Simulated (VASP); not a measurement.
# BaNaH3Pd (P6_3/mmc) in VASP: a series of runs, part 2 of 2

VASP 6.6.1. Earlier steps stand in the parts before.

### 3 Single point, r2SCAN (17.05 Å³/atom)

This run uses another cell than the first one, of 17.05 Å³/atom.

The input, POSCAR:

```
BaNaH3Pd
1.0
    6.1852622255      0.0000000000      0.0000000000
   -3.0926311127      5.3565942163      0.0000000000
    0.0000000000      0.0000000000      6.1739164348
Na Ba H Pd
2 2 6 2
Direct
    0.0000000000      0.0000000000      0.0000000000
    0.0000000000      0.0000000000      0.5000000000
    0.6666666667      0.3333333333      0.2500000000
    0.3333333333      0.6666666667      0.7500000000
    0.1712837922      0.3425675844      0.2500000000
    0.8287162078      0.1712837922      0.7500000000
    0.6574324156      0.8287162078      0.2500000000
    0.8287162078      0.6574324156      0.7500000000
    0.1712837922      0.8287162078      0.2500000000
    0.3425675844      0.1712837922      0.7500000000
    0.3333333333      0.6666666667      0.2500000000
    0.6666666667      0.3333333333      0.7500000000
```

The input, INCAR.step1:

```
SYSTEM = BaNaH3Pd
ALGO     = Normal         ! electronic algorithm
EDIFF    = 1E-4           ! SCF threshold, eV
ENCUT    = 520            ! plane-wave cutoff, eV
GGA      = PE             ! functional
ISMEAR   = 0              ! smearing method
LASPH    = .TRUE.         ! aspherical terms in the spheres
LCHARG   = .FALSE.        ! write CHGCAR
LREAL    = .FALSE.        ! projectors in reciprocal space
LWAVE    = .TRUE.         ! write WAVECAR
NBANDS   = 42             ! bands
NELM     = 100            ! most SCF steps
PREC     = Accurate       ! precision mode
SIGMA    = 0.02           ! smearing width, eV
```

The input, INCAR.step2:

```
SYSTEM = BaNaH3Pd
ALGO     = Normal         ! electronic algorithm
EDIFF    = 1E-6           ! SCF threshold, eV
ENCUT    = 520            ! plane-wave cutoff, eV
ISIF     = 2              ! what is computed and relaxed
ISMEAR   = 0              ! smearing method
ISTART   = 1            
LASPH    = .TRUE.         ! aspherical terms in the spheres
LCHARG   = .TRUE.         ! write CHGCAR
LELF     = .TRUE.         ! ELF
LMIXTAU  = .TRUE.       
LREAL    = .FALSE.        ! projectors in reciprocal space
LVHAR    = .TRUE.       
LWAVE    = .FALSE.        ! write WAVECAR
METAGGA  = R2SCAN         ! meta-GGA
NBANDS   = 42             ! bands
NELM     = 100            ! most SCF steps
PREC     = Accurate       ! precision mode
SIGMA    = 0.02           ! smearing width, eV
```

The input, KPOINTS:

```
k-points
0
G
  6 6 6
  0 0 0
```

Potentials or basis: VASP PAW PBE potentials, release 64 (Na_pv, Ba_sv, H, Pd).

Command:

```sh
$ cat potpaw_PBE.64/Na_pv/POTCAR potpaw_PBE.64/Ba_sv/POTCAR potpaw_PBE.64/H/POTCAR potpaw_PBE.64/Pd/POTCAR > POTCAR
$ cp INCAR.step1 INCAR
$ mpirun -np 1 vasp_std > vasp.out
$ cp INCAR.step2 INCAR
$ mpirun -np 1 vasp_std > vasp.out
```

OUTCAR:

```text
SYSTEM = BaNaH3Pd
   EDIFF = 1E-6
   ENCUT = 520
   ISIF = 2
   ISMEAR = 0
   ISTART = 1
   LASPH = .TRUE.
   LREAL = .FALSE.
   METAGGA = R2SCAN
   NELM = 100
   PREC = Accurate

 ion  position               nearest neighbor table
   1  0.000  0.000  0.000-
   2  0.000  0.000  0.500-
   3  0.667  0.333  0.250-  12 3.09  12 3.09  11 3.57  11 3.57  11 3.57   4 4.72   4 4.72   4 4.72
                             4 4.72   4 4.72   4 4.72
   4  0.333  0.667  0.750-  11 3.09  11 3.09  12 3.57  12 3.57  12 3.57   3 4.72   3 4.72   3 4.72
                             3 4.72   3 4.72   3 4.72
   5  0.171  0.343  0.250-  11 1.74
   6  0.829  0.171  0.750-  12 1.74
   7  0.657  0.829  0.250-  11 1.74
   8  0.829  0.657  0.750-  12 1.74
   9  0.171  0.829  0.250-  11 1.74
  10  0.343  0.171  0.750-  12 1.74
  11  0.333  0.667  0.250-   9 1.74   5 1.74   7 1.74   4 3.09   4 3.09   3 3.57   3 3.57   3 3.57

  12  0.667  0.333  0.750-   6 1.74   8 1.74  10 1.74   3 3.09   3 3.09   4 3.57   4 3.57   4 3.57

  LATTYP: Found a hexagonal cell.
 ALAT       =     6.1852622255
 C/A-ratio  =     0.9981656735

  Lattice vectors:

 A1 = (   6.1852622255,   0.0000000000,   0.0000000000)
 A2 = (  -3.0926311127,   5.3565942163,   0.0000000000)
 A3 = (   0.0000000000,   0.0000000000,   6.1739164348)

Analysis of symmetry for initial positions (statically):
=====================================================================
 Subroutine PRICEL returns:
 Original cell was already a primitive cell.

 Routine SETGRP: Setting up the symmetry group for a
 hexagonal supercell.

 Subroutine GETGRP returns: Found 24 space group operations
 (whereof 12 operations were pure point group operations)
 out of a pool of 24 trial point group operations.

The static configuration has the point symmetry D_3d.
 The point group associated with its full space group is D_6h.

Analysis of symmetry for dynamics (positions and initial velocities):
=====================================================================
 Subroutine PRICEL returns:
 Original cell was already a primitive cell.

 Routine SETGRP: Setting up the symmetry group for a
 hexagonal supercell.

 Subroutine GETGRP returns: Found 24 space group operations
 (whereof 12 operations were pure point group operations)
 out of a pool of 24 trial point group operations.

The dynamic configuration has the point symmetry D_3d.
 The point group associated with its full space group is D_6h.

 Subroutine INISYM returns: Found 24 space group operations
 (whereof 12 operations are pure point group operations),
 and found     1 'primitive' translations

----------------------------------------------------------------------------------------

                                     Primitive cell

  volume of cell :     204.5538

  direct lattice vectors                    reciprocal lattice vectors
     6.185262225  0.000000000  0.000000000     0.161674633  0.093342893  0.000000000
    -3.092631113  5.356594216  0.000000000     0.000000000  0.186685786  0.000000000
     0.000000000  0.000000000  6.173916435     0.000000000  0.000000000  0.161971742

  length of vectors
     6.185262225  6.185262225  6.173916435     0.186685786  0.186685786  0.161971742

  position of ions in fractional coordinates (direct lattice)
     0.000000000  0.000000000  0.000000000
[... 83 lines left out ...]
   dimension x,y,z NGX =    48 NGY =   48 NGZ =   48
   dimension x,y,z NGXF=    96 NGYF=   96 NGZF=   96
   ions per type =               2   2   6   2
   NGX,Y,Z   is equivalent  to a cutoff of  12.90, 12.90, 12.93 a.u.
   NGXF,Y,Z  is equivalent  to a cutoff of  25.80, 25.80, 25.85 a.u.
 SYSTEM =  BaNaH3Pd
   PREC   = accura    normal or accurate (medium, high low for compatibility)
   ISTART =      1    job   : 0-new  1-cont  2-samecut
   ICHARG =      0    charge: 1-file 2-atom 10-const
   ISPIN  =      1    spin polarized calculation?
   LNONCOLLINEAR =      F non collinear calculations
   LSORBIT =      F    spin-orbit coupling
   LASPH  =      T    aspherical Exc in radial PAW
   ENCUT  =  520.0 eV  38.22 Ry    6.18 a.u.  11.50 11.50 11.48*2*pi/ulx,y,z
   NELM   =    100;   NELMIN=  2; NELMDL=  0     # of ELM steps
   EDIFF  = 0.1E-05   stopping-criterion for ELM
   LREAL  =      F    real-space projection
   EDIFFG = 0.1E-04   stopping-criterion for IOM
   NSW    =      0    number of steps for IOM
   IBRION =     -1    ionic relax: 0-MD 1-quasi-New 2-CG
   NFREE  =      0    steps in history (QN), initial steepest desc. (CG)
   ISIF   =      2    stress and relaxation
   ISYM   =      2    0-nonsym 1-usesym 2-fastsym
   POTIM  = 0.5000    time-step for ionic-motion
   TEBEG  =    0.0;   TEEND  =   0.0 temperature during run
   PSTRESS=    0.0 pullay stress
   NELECT =      60.0000    total number of electrons
   NUPDOWN=      -1.0000    fix difference up-down
   EMIN   =  10.00;   EMAX   =-10.00  energy-range for DOS
   EFERMI =   0.00;   METHOD = LEGACY
   ISMEAR =     0;   SIGMA  =   0.02  broadening in eV -4-tet -1-fermi 0-gaus
   EFERMI_NEDOS =   21; number of points for ismear=-14 and -15
   IALGO  =     38    algorithm
   IMIX   =      4    mixing-type and parameters
     AMIX     =   0.40;   BMIX     =  1.00
     AMIX_MAG =   1.60;   BMIX_MAG =  1.00
  volume/ion in A,a.u.               =      17.05       115.03
  Fermi-wavevector in a.u.,A,eV,Ry     =   1.087734  2.055519 16.097941  1.183165
  Thomas-Fermi vector in A             =   2.223900
   LORBIT       =      0    0 simple, 1 ext, 2 COOP (PROOUT), +10 PAW based schemes
   METAGGA = R2SCAN    functional components
   LHFCALC =     F    Hartree Fock is set to
   AEXX    =    0.0000 exact exchange contribution
   IVDW    =     0    specifies the selected vdW correction
   LEPSILON=     F    determine dielectric tensor
   LRPA    =     F    only Hartree local field effects (RPA)
 non-spin polarized calculation
 Gauss-broadening in eV      SIGMA  =   0.02
  energy-cutoff  :      520.00
  volume of cell :      204.55
 maximum number of plane-waves:      5531
 NGX is ok and might be reduce to    48
   NGX = 23   NGY = 23   NGZ = 23

 number of electron      60.0000003 magnetization

 Free energy of the ion-electron system (eV)
  ---------------------------------------------------
  ext. energy  EPLUGINS =         0.00000000
  ---------------------------------------------------
  free energy    TOTEN  =      -132.52488999 eV

  energy without entropy =     -132.52488999  energy(sigma->0) =     -132.52488999

 E-fermi :   2.2280     XC(G=0):  -9.2569

 val. band max:        2.0646830690   @ k =   0.5000  -0.0000   0.0000
 cond. band min:       3.8037787051   @ k =   0.0000   0.0000   0.3333
 fundamental gap:      1.7390956361
 Fermi energy:         2.2279599932

 k-point     1 :       0.0000    0.0000    0.0000
  band No.  band energies     occupation
      1     -26.4237      2.00000
      2     -26.4022      2.00000
      3     -23.0095      2.00000
      4     -22.9407      2.00000
      5     -22.9404      2.00000
      6     -22.9256      2.00000
[... 1069 lines left out ...]
     41       7.4478      0.00000
     42       7.4478      0.00000

 [... further k-points ...]

------------------------ aborting loop because EDIFF is reached ----------------------------------------

  FORCE on cell =-STRESS in cart. coord.  units (eV):
  Direction    XX          YY          ZZ          XY          YZ          ZX
  --------------------------------------------------------------------------------------
  -------------------------------------------------------------------------------------
  Total       -2.4137933     -2.4137933     -1.3522330     -0.0000000      0.0000000      0.0000000
  in kB      -18.9061477    -18.9061477    -10.5914276     -0.0000000      0.0000000      0.0000000
  external PRESSURE =     -16.1345743 kB  Pullay stress =       0.0000000 kB

 VOLUME and BASIS-vectors are now :
 -----------------------------------------------------------------------------
  energy-cutoff  :      520.00
  volume of cell :      204.55
      direct lattice vectors                 reciprocal lattice vectors
     6.185262225  0.000000000  0.000000000     0.161674633  0.093342893  0.000000000
    -3.092631113  5.356594216  0.000000000     0.000000000  0.186685786  0.000000000
     0.000000000  0.000000000  6.173916435     0.000000000  0.000000000  0.161971742

 POSITION                                       TOTAL-FORCE (eV/Angst)
 -----------------------------------------------------------------------------------
      0.00000      0.00000      0.00000        -0.000000     -0.000000     -0.000000
      0.00000      0.00000      3.08696        -0.000000     -0.000000     -0.000000
      3.09263      1.78553      1.54348        -0.000000     -0.000000      0.000000
     -0.00000      3.57106      4.63044        -0.000000     -0.000000     -0.000000
      0.00000      1.83500      1.54348        -0.000000     -0.004110      0.000000
      4.59611      0.91750      4.63044         0.003559     -0.002055      0.000000
      1.50348      4.43910      1.54348         0.003559      0.002055     -0.000000
      3.09263      3.52160      4.63044         0.000000      0.004110     -0.000000
     -1.50348      4.43910      1.54348        -0.003559      0.002055     -0.000000
      1.58915      0.91750      4.63044        -0.003559     -0.002055      0.000000
     -0.00000      3.57106      1.54348        -0.000000     -0.000000      0.000000
      3.09263      1.78553      4.63044        -0.000000     -0.000000     -0.000000
 -----------------------------------------------------------------------------------
    total drift:                               -0.000000      0.000000     -0.000000

  FREE ENERGIE OF THE ION-ELECTRON SYSTEM (eV)
  ---------------------------------------------------
  free  energy   TOTEN  =      -132.5248899932 eV

  energy  without entropy=     -132.5248899932  energy(sigma->0) =     -132.52488999
```

Run time: 7.3 min. Hardware: 1 thread of Intel Xeon 6975P-C (Granite Rapids), shared host; peak memory 0.52 GiB.

Results:

```
Free energy            : -132.5249 eV
Pressure               : -1.6 GPa
Largest force          : 0.004 eV/Å
Band gap on the k mesh : 1.74 eV (least direct gap 2.12 eV)
```

Forces in eV/Å, atoms in the order of the input:
```
Na   0.000  0.000  0.000
Na   0.000  0.000  0.000
Ba   0.000  0.000  0.000
Ba   0.000  0.000  0.000
H    0.000 -0.004  0.000
H    0.004 -0.002  0.000
H    0.004  0.002  0.000
H    0.000  0.004  0.000
H   -0.004  0.002  0.000
H   -0.004 -0.002  0.000
Pd   0.000  0.000  0.000
Pd   0.000  0.000  0.000
```

Caveat: the PAW data sets were made with another functional, which shifts forces and pressure a little; spin-orbit coupling is left out, which moves the levels of the heavy elements. A k mesh can miss the band edges.
